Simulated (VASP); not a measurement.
# Y7CdP8O32 (a cell with a defect) in VASP: a series of runs

The runs below take Y7CdP8O32 (a cell with a defect) through electric field gradients, with HSE06.

All numbers are computed with VASP 6.6.1; they aren't measurements. Logs are shortened: lines on timing, memory, paths and dates and some standing lists are left out, and cuts for length are marked.

## Step 1: The cell of the first run

The cell holds a defect, 48 atoms: a = 9.139 Å, b = 9.139 Å, c = 9.746 Å, α = 57.77°, β = 57.77°, γ = 64.45°.

## Step 2: Electric field gradients, HSE06, collinear spin

POSCAR

```
Y7CdP8O32
1.0
    0.0000000000      6.8918145282      6.0013782921
    6.8918145282      0.0000000000      6.0013782921
    6.8918145282      6.8918145282      0.0000000000
Y Cd P O
7 1 8 32
Direct
    0.0015022748      0.0003413450     -0.0005164747
    0.2498716489      0.2487924207      0.2509841347
    0.7499259557      0.7487607090      0.7509489939
    0.1306804457      0.6217980481      0.8701929618
    0.3732129349      0.8719452884      0.1278458263
    0.6228421484      0.1295526048      0.3780557221
    0.8730822684      0.3720566514      0.6277222394
    0.4981655647      0.4968907137      0.5028871561
    0.1234634424      0.6231743799      0.3765791510
    0.3760478675      0.8750737526      0.6248075685
    0.6244741134      0.1222156877      0.8775433084
    0.8760960549      0.3749267530      0.1247671031
   -0.0001283403     -0.0011964827      0.5009626589
    0.2494096309      0.2482605732      0.7515258025
    0.4999437886      0.4987228950      0.0010141539
    0.7508882966      0.7496731271      0.2501226180
    0.0813028763      0.2547559016      0.7448428414
    0.3332290783      0.5060880737      0.9936323502
    0.5864307337      0.7629561913      0.2368100604
    0.8332046074      0.0061060993      0.4935534704
    0.2089906478      0.8825407930      0.7919384042
    0.4570532897      0.1296425462      0.0445684254
    0.7103323763      0.3822692639      0.2906389367
    0.9563919099      0.6302312862      0.5439712698
    0.1308422504      0.4558196345      0.3694881184
    0.3834767351      0.7092614995      0.6173432212
    0.6314490645      0.9552921957      0.8700082318
    0.8836105407      0.2078799660      0.1171850864
    0.0071672906      0.8321402624      0.6677383029
    0.2559718127      0.0800449290      0.9197112581
    0.5073297594      0.3319981007      0.1677080075
    0.7640220685      0.5851868656      0.4146285398
    0.1662618793      0.9918101050      0.3338365181
    0.4142023142      0.2360131639      0.5867938884
    0.6671297868      0.4909283650      0.8346671173
    0.9181126911      0.7413415084      0.0829487049
    0.0437759034      0.3671594486      0.1316690065
    0.2895088562      0.6192228681      0.3805678756
    0.5429263474      0.8680643674      0.6325410839
    0.7912908240      0.1113967224      0.8882367995
    0.1126483184      0.7899521949      0.2098187802
    0.3683284525      0.0427088324      0.4579674643
    0.6203526450      0.2883736056      0.7115692423
    0.8691783354      0.5418197933      0.9571743269
    0.2370841655      0.4130560890      0.7637002322
    0.4920622473      0.6659593065      0.0079309098
    0.7425078634      0.9169061085      0.2584623497
    0.9928681522      0.1651491057      0.5087814129
```

INCAR.step1

```
PREC = Accurate ; ENCUT = 520
ISMEAR = 0 ; SIGMA = 0.01
LREAL = Auto ; LASPH = True
NELM = 150 ; ALGO = Normal
ISIF = 2 ; LWAVE = True
LCHARG = False ; ISPIN = 2
MAGMOM = 0 0 0 0 0 0 0 0 0 0 0 0 0 0 0 -0.01 0.01 0.02 0.1 0.02 0.02 0.02 0.03 0.02 0.02 0.03 0.02 0.02 0.02 0.01 0.02 0.1 0.02 0.01 0.02 0.09 0.02 0.03 0.02 0.03 0.03 0.02 0.03 0.02 0.01 0.02 0.09 0.02 ; LORBIT = 11
NUPDOWN = 1.0 ; LMAXMIX = 4
GGA = PE ; EDIFF = 1E-5
NBANDS = 194 ; LUSENCCL = False
```

INCAR.step2

```
PREC = Accurate ; ENCUT = 520
EDIFF = 1E-8 ; ISMEAR = 0
SIGMA = 0.01 ; LREAL = Auto
LASPH = True ; NELM = 150
ALGO = Normal ; ISIF = 2
LWAVE = False ; LCHARG = False
ISPIN = 2 ; MAGMOM = 0 0 0 0 0 0 0 0 0 0 0 0 0 0 0 -0.01 0.01 0.02 0.1 0.02 0.02 0.02 0.03 0.02 0.02 0.03 0.02 0.02 0.02 0.01 0.02 0.1 0.02 0.01 0.02 0.09 0.02 0.03 0.02 0.03 0.03 0.02 0.03 0.02 0.01 0.02 0.09 0.02
LORBIT = 11 ; NUPDOWN = 1.0
LMAXMIX = 4 ; GGA = PE
LHFCALC = True ; HFSCREEN = 0.2079
PRECFOCK = Fast ; LEFG = True
ISTART = 1 ; NBANDS = 194
LUSENCCL = False
```

KPOINTS

```
regular mesh
0
Gamma
  1 1 1
```

Potentials or basis: VASP PAW PBE potentials, release 64 (Y_sv, Cd, P, O).

On the command line:

```bash
$ cat potpaw_PBE.64/Y_sv/POTCAR potpaw_PBE.64/Cd/POTCAR potpaw_PBE.64/P/POTCAR potpaw_PBE.64/O/POTCAR > POTCAR
$ cp INCAR.step1 INCAR
$ mpirun -np 1 vasp_std > vasp.out
$ cp INCAR.step2 INCAR
$ mpirun -np 1 vasp_std > vasp.out
```

OUTCAR:

```text
PREC = Accurate
   ENCUT = 520
   EDIFF = 1E-8
   ISMEAR = 0
   LREAL = Auto
   LASPH = True
   NELM = 150
   ISIF = 2
   ISPIN = 2
   LORBIT = 11
   NUPDOWN = 1.0
   GGA = PE
   LHFCALC = True
   HFSCREEN = 0.2079
   PRECFOCK = Fast
   ISTART = 1

 ion  position               nearest neighbor table
   1  0.002  0.000  0.999-  40 2.29  41 2.29  28 2.31  21 2.31  30 2.34  17 2.34  36 2.38  47 2.38
                            14 2.98  16 3.01   5 3.74   7 3.74   6 3.81   4 3.81
   2  0.250  0.249  0.251-  37 2.30  42 2.30  25 2.30  22 2.31  18 2.37  33 2.37  48 2.37  31 2.37
                            13 3.00  15 3.00   5 3.77   7 3.77   4 3.77   6 3.77
   3  0.750  0.749  0.751-  39 2.30  44 2.30  24 2.30  27 2.31  29 2.37  20 2.37  35 2.37  46 2.37
                            13 3.00  15 3.00   7 3.77   5 3.77   6 3.77   4 3.77
   4  0.131  0.622  0.870-  45 2.26  29 2.31  18 2.31  26 2.34  36 2.36  44 2.38  37 2.38  21 2.39
                            10 2.99  12 3.01   8 3.69   2 3.77   3 3.77   1 3.81
   5  0.373  0.872  0.128-  33 2.31  46 2.31  19 2.31  30 2.31  38 2.33  22 2.38  27 2.38  41 2.40
                             9 2.99  11 3.01   1 3.74   8 3.76   2 3.77   3 3.77
   6  0.623  0.130  0.378-  34 2.26  20 2.31  31 2.31  23 2.34  47 2.36  42 2.38  39 2.38  28 2.39
                            12 2.99  10 3.01   8 3.69   3 3.77   2 3.77   1 3.81
   7  0.873  0.372  0.628-  35 2.31  48 2.31  32 2.31  17 2.31  43 2.33  24 2.38  25 2.38  40 2.40
                            11 2.99   9 3.01   1 3.74   8 3.76   3 3.77   2 3.77
   8  0.498  0.497  0.503-  26 2.33  23 2.33  43 2.34  38 2.34  34 2.40  45 2.40  32 2.45  19 2.45
                            14 2.99  16 3.03   6 3.69   4 3.69   7 3.76   5 3.76
   9  0.123  0.623  0.377-  38 1.52  25 1.54  24 1.54  41 1.54   5 2.99   7 3.01
[... 37 lines left out ...]
  47  0.743  0.917  0.258-  16 1.54   6 2.36   1 2.38
  48  0.993  0.165  0.509-  13 1.53   7 2.31   2 2.37

  LATTYP: Found a body centered tetragonal cell.
 ALAT       =     9.7464975751
 C/A-ratio  =     1.2314943385

  Lattice vectors:

 A1 = (   0.0000000000,  -6.8918145282,  -6.0013782921)
 A2 = (   0.0000000000,   6.8918145282,  -6.0013782921)
 A3 = (   6.8918145282,   0.0000000000,   6.0013782921)

Analysis of symmetry for initial positions (statically):
=====================================================================
 Subroutine PRICEL returns:
 Original cell was already a primitive cell.

 Routine SETGRP: Setting up the symmetry group for a
 body centered tetragonal supercell.

 Subroutine GETGRP returns: Found  1 space group operations
 (whereof  1 operations were pure point group operations)
 out of a pool of 16 trial point group operations.

The static configuration has the point symmetry C_1 .

Analysis of symmetry for dynamics (positions and initial velocities):
=====================================================================
 Subroutine PRICEL returns:
 Original cell was already a primitive cell.

 Routine SETGRP: Setting up the symmetry group for a
 body centered tetragonal supercell.

 Subroutine GETGRP returns: Found  1 space group operations
 (whereof  1 operations were pure point group operations)
 out of a pool of 16 trial point group operations.

The dynamic configuration has the point symmetry C_1 .

Analysis of structural, dynamic, and magnetic symmetry:
=====================================================================
 Subroutine PRICEL returns:
 Original cell was already a primitive cell.

 Routine SETGRP: Setting up the symmetry group for a
 body centered tetragonal supercell.

 Subroutine GETGRP returns: Found  1 space group operations
 (whereof  1 operations were pure point group operations)
 out of a pool of 16 trial point group operations.

The overall configuration has the point symmetry C_1 .
[... 236 lines left out ...]
      2     -41.1367      1.00000
      3     -41.0836      1.00000
      4     -41.0802      1.00000
      5     -41.0532      1.00000
      6     -41.0494      1.00000
[... 164 lines left out ...]
    171      10.1382      0.00000
    172      10.1578      0.00000
 Fermi energy:         0.9801990285

 spin component 2

 k-point     1 :       0.0000    0.0000    0.0000
  band No.  band energies     occupation
      1     -41.1417      1.00000
      2     -41.1388      1.00000
      3     -41.0866      1.00000
      4     -41.0831      1.00000
      5     -41.0557      1.00000
      6     -41.0518      1.00000
[... 164 lines left out ...]
    171      10.1555      0.00000
    172      10.1756      0.00000
 [bands above 172 left out]

------------------------ aborting loop because EDIFF is reached ----------------------------------------

  FORCE on cell =-STRESS in cart. coord.  units (eV):
  Direction    XX          YY          ZZ          XY          YZ          ZX
  --------------------------------------------------------------------------------------
  -------------------------------------------------------------------------------------
  Total        0.2360156      0.2331826      3.1475923      0.0195688      0.0392024      0.0668893
  in kB        0.6632894      0.6553278      8.8458770      0.0549955      0.1101730      0.1879832
  external PRESSURE =       3.3881647 kB  Pullay stress =       0.0000000 kB

 VOLUME and BASIS-vectors are now :
 -----------------------------------------------------------------------------
  energy-cutoff  :      520.00
  volume of cell :      570.10
      direct lattice vectors                 reciprocal lattice vectors
     0.000000000  6.891814528  6.001378292    -0.072549834  0.072549834  0.083314195
     6.891814528  0.000000000  6.001378292     0.072549834 -0.072549834  0.083314195
     6.891814528  6.891814528  0.000000000     0.072549834  0.072549834 -0.083314195

 POSITION                                       TOTAL-FORCE (eV/Angst)
 -----------------------------------------------------------------------------------
      6.89061      6.89861      0.01106        -0.003633     -0.000868     -0.040966
      3.44437      3.45181      2.99267         0.000454     -0.000507      0.004455
     10.33572     10.34375      8.99419         0.004223      0.000167      0.001310
     10.28253      6.89783      4.51591         0.013271      0.000576     -0.002310
      6.89037      3.45320      7.47267        -0.003081      0.029142      0.008709
      3.49834      6.89800      4.51541        -0.013884     -0.000124      0.002729
[... 40 lines left out ...]
      8.10042      6.89850      9.95877        -0.063772      0.001012     -0.057777
      4.64460     10.34909      6.94970        -0.088902      0.001357     -0.080035
 -----------------------------------------------------------------------------------
    total drift:                               -0.017635      0.015678      0.005062

  FREE ENERGIE OF THE ION-ELECTRON SYSTEM (eV)
  ---------------------------------------------------
  free  energy   TOTEN  =      -473.8237487031 eV

  energy  without entropy=     -473.8237487031  energy(sigma->0) =     -473.82374870

 Electric field gradients (V/A^2)
---------------------------------------------------------------------
 ion       V_xx      V_yy      V_zz      V_xy      V_xz      V_yz
---------------------------------------------------------------------
   1      21.177     7.320   -28.496    -0.015    -0.069    -0.068
   2      11.706     9.742   -21.448    -0.401    -0.049     0.052
   3      11.700     9.794   -21.494     0.393    -0.015    -0.089
   4      13.450    16.335   -29.785    -0.021    -3.872    -0.041
   5      15.657    14.204   -29.860    -0.056    -0.043    10.544
   6      13.465    16.178   -29.643    -0.017     3.725     0.005
[... 40 lines left out ...]
  47      19.621   -20.783     1.162    -0.041    62.344     0.055
  48      26.230   -42.891    16.660     0.953    61.530     0.051
---------------------------------------------------------------------

 Electric field gradients after diagonalization (V/A^2)
 (convention: |V_zz| > |V_xx| > |V_yy|)
----------------------------------------------------------------------
 ion       V_xx      V_yy      V_zz     asymmetry (V_yy - V_xx)/ V_zz
----------------------------------------------------------------------
   1      21.177     7.320   -28.497       0.486
   2      11.785     9.664   -21.449       0.099
   3      11.778     9.717   -21.494       0.096
   4      16.336    13.794   -30.129       0.084
   5      16.601    15.653   -32.253       0.029
   6      16.178    13.785   -29.963       0.080
[... 40 lines left out ...]
  47     -52.632   -20.783    73.414       0.434
  48     -43.030   -40.136    83.166       0.035
----------------------------------------------------------------------

           NMR quadrupolar parameters

 Cq : quadrupolar parameter    Cq=e*Q*V_zz/h
 eta: asymmetry parameters     (V_yy - V_xx)/ V_zz
 Q  : nuclear electric quadrupole moment in mb (millibarn)
----------------------------------------------------------------------
 ion       Cq(MHz)       eta       Q (mb)
----------------------------------------------------------------------
   1      -0.069       0.486       1.000
   2      -0.052       0.099       1.000
   3      -0.052       0.096       1.000
   4      -0.073       0.084       1.000
   5      -0.078       0.029       1.000
   6      -0.072       0.080       1.000
[... 40 lines left out ...]
  47       0.178       0.434       1.000
  48       0.201       0.035       1.000
----------------------------------------------------------------------

 total charge

# of ion       s       p       d       f       tot
--------------------------------------------------
    1        2.142   6.446   0.847   0.148   9.583
    2        2.140   6.434   0.830   0.143   9.548
    3        2.140   6.434   0.830   0.143   9.548
    4        2.140   6.431   0.828   0.143   9.542
    5        2.140   6.431   0.827   0.143   9.540
    6        2.140   6.432   0.829   0.143   9.544
[... 40 lines left out ...]
   47        1.572   3.625   0.000   0.000   5.196
   48        1.569   3.653   0.000   0.000   5.222
--------------------------------------------------
tot         72.693 174.110  15.536   1.006 263.345

 magnetization (x)

# of ion       s       p       d       f       tot
--------------------------------------------------
    1       -0.000  -0.002  -0.005  -0.001  -0.008
    2       -0.000  -0.001  -0.003  -0.000  -0.005
    3       -0.000  -0.001  -0.003  -0.000  -0.005
    4       -0.000  -0.001  -0.004  -0.001  -0.006
    5       -0.000  -0.002  -0.005  -0.001  -0.007
    6       -0.000  -0.001  -0.004  -0.001  -0.006
[... 40 lines left out ...]
   47        0.002   0.087   0.000   0.000   0.088
   48        0.000   0.019   0.000   0.000   0.019
--------------------------------------------------
tot          0.009   0.934  -0.029  -0.004   0.910
```

It took 20 min on 1 × NVIDIA H100 80GB with 1 thread of AMD EPYC 7R13 (Zen 3), shared host; peak memory 1.8 GiB.

What came out:

```yaml
Free_energy: -473.8237 eV
Pressure: 0.3 GPa
Largest_force: 0.161 eV/Å
Net_moment: 1.00 μB per cell
Site_moments: Y -0.01; Cd -0.00; P -0.00, -0.01 (each value once); O +0.01, +0.02, +0.11, +0.03, +0.10, +0.09 (each value once) μB
Largest_electric_field_gradient_by_atom: Y -28.5, -21.4, -21.5, -30.1, -32.3, -30.0 (each value once); Cd -16.3; P -16.4, -14.0, -16.3, -12.0, +16.1, +12.2 (each value once); O +86.9, +83.1, +71.0, +83.4, +83.8, +83.9, +71.1, +83.2, +85.9, +73.5, +83.5, +81.6, +81.7, +73.4 (each value once) V/Å²
Valence_electrons_inside_the_program's_atomic_spheres: Y 9.58, 9.55, 9.54 (each value once); Cd 10.12; P 2.44, 2.45 (each value once); O 5.22, 5.19, 5.20, 5.21 (each value once)
```

Forces on the atoms (eV/Å):
```
Y   -0.004 -0.001 -0.041
Y    0.000 -0.001  0.004
Y    0.004  0.000  0.001
Y    0.013  0.001 -0.002
Y   -0.003  0.029  0.009
Y   -0.014  0.000  0.003
Y   -0.002 -0.027  0.011
Cd   0.000 -0.002  0.040
P    0.003 -0.014 -0.002
P   -0.012  0.009 -0.010
P    0.002 -0.005 -0.006
P    0.011  0.009  0.003
P    0.004  0.002  0.001
P   -0.014 -0.008  0.010
P   -0.002 -0.007  0.004
P    0.002  0.000 -0.040
O    0.007  0.078  0.077
O    0.001  0.082  0.080
O   -0.002  0.050  0.096
O   -0.004  0.086  0.083
O   -0.082  0.000  0.080
O   -0.078 -0.003  0.080
O   -0.131 -0.002  0.085
O   -0.082  0.001  0.085
O    0.075  0.006  0.077
O    0.139 -0.001  0.079
O    0.075  0.002  0.072
O    0.081 -0.001  0.080
O   -0.001 -0.076  0.080
O    0.003 -0.074  0.081
O   -0.001 -0.083  0.080
O    0.000 -0.055  0.101
O    0.083 -0.004 -0.081
O    0.075  0.001 -0.109
O    0.089  0.006 -0.080
O    0.056 -0.002 -0.052
O   -0.005 -0.076 -0.081
O   -0.002 -0.131 -0.094
O    0.006 -0.081 -0.082
O    0.005 -0.093 -0.073
O    0.001  0.093 -0.067
O    0.010  0.080 -0.083
O   -0.006  0.131 -0.093
O   -0.002  0.073 -0.084
O   -0.063  0.005 -0.107
O   -0.087  0.003 -0.077
O   -0.064  0.001 -0.058
O   -0.089  0.001 -0.080
```

Stress tensor (GPa, compression positive):
```
0.07 0.01 0.02
0.01 0.07 0.01
0.02 0.01 0.88
```

Electric field gradients, principal values (V/Å²):
| atom | least | middle | greatest (by size) |
| --- | --- | --- | --- |
| 1 Y | 7.320 | 21.177 | -28.497 |
| 2 Y | 9.664 | 11.785 | -21.449 |
| 3 Y | 9.717 | 11.778 | -21.494 |
| 4 Y | 13.794 | 16.336 | -30.129 |
| 5 Y | 15.653 | 16.601 | -32.253 |
| 6 Y | 13.785 | 16.178 | -29.963 |
| 7 Y | 15.648 | 16.618 | -32.266 |
| 8 Cd | 2.182 | 14.076 | -16.258 |
| 9 P | 6.956 | 9.475 | -16.431 |
| 10 P | 4.478 | 9.482 | -13.960 |
| 11 P | 6.818 | 9.461 | -16.279 |
| 12 P | 4.498 | 9.545 | -14.042 |
| 13 P | 5.613 | 6.435 | -12.048 |
| 14 P | -7.748 | -8.332 | 16.080 |
| 15 P | 5.581 | 6.449 | -12.030 |
| 16 P | -5.374 | -6.804 | 12.178 |
| 17 O | -37.221 | -49.677 | 86.898 |
| 18 O | -40.147 | -42.975 | 83.122 |
| 19 O | -10.511 | -60.445 | 70.956 |
| 20 O | -40.154 | -42.963 | 83.117 |
| 21 O | -40.708 | -42.680 | 83.388 |
| 22 O | -40.493 | -42.607 | 83.100 |
| 23 O | -40.532 | -43.281 | 83.814 |
| 24 O | -40.481 | -42.661 | 83.142 |
| 25 O | -40.459 | -42.675 | 83.135 |
| 26 O | -40.520 | -43.334 | 83.854 |
| 27 O | -40.459 | -42.642 | 83.100 |
| 28 O | -40.684 | -42.690 | 83.374 |
| 29 O | -40.129 | -42.985 | 83.114 |
| 30 O | -37.204 | -49.713 | 86.917 |
| 31 O | -40.123 | -42.977 | 83.100 |
| 32 O | -10.959 | -60.132 | 71.091 |
| 33 O | -40.099 | -43.071 | 83.170 |
| 34 O | -39.405 | -46.503 | 85.908 |
| 35 O | -40.136 | -43.035 | 83.171 |
| 36 O | -20.973 | -52.490 | 73.464 |
| 37 O | -39.592 | -44.237 | 83.829 |
| 38 O | -41.285 | -42.208 | 83.493 |
| 39 O | -39.598 | -44.225 | 83.823 |
| 40 O | -37.458 | -44.190 | 81.648 |
| 41 O | -37.435 | -44.225 | 81.660 |
| 42 O | -39.575 | -44.207 | 83.781 |
| 43 O | -41.320 | -42.126 | 83.446 |
| 44 O | -39.563 | -44.235 | 83.798 |
| 45 O | -39.423 | -46.483 | 85.906 |
| 46 O | -40.121 | -43.056 | 83.177 |
| 47 O | -20.783 | -52.632 | 73.414 |
| 48 O | -40.136 | -43.030 | 83.166 |

Caveat: the k points lie up to 0.83 Å⁻¹ apart, too coarse for converged energies, forces and pressures; without QUAD_EFG the Cq values of the log hold for a quadrupole moment of 1 mb, not for the nuclei; the PAW data sets were made with another functional, which shifts forces and pressure a little; the total moment is fixed, so each spin has its own Fermi level and the state may be an excited one.

[end of part 1 of 2]
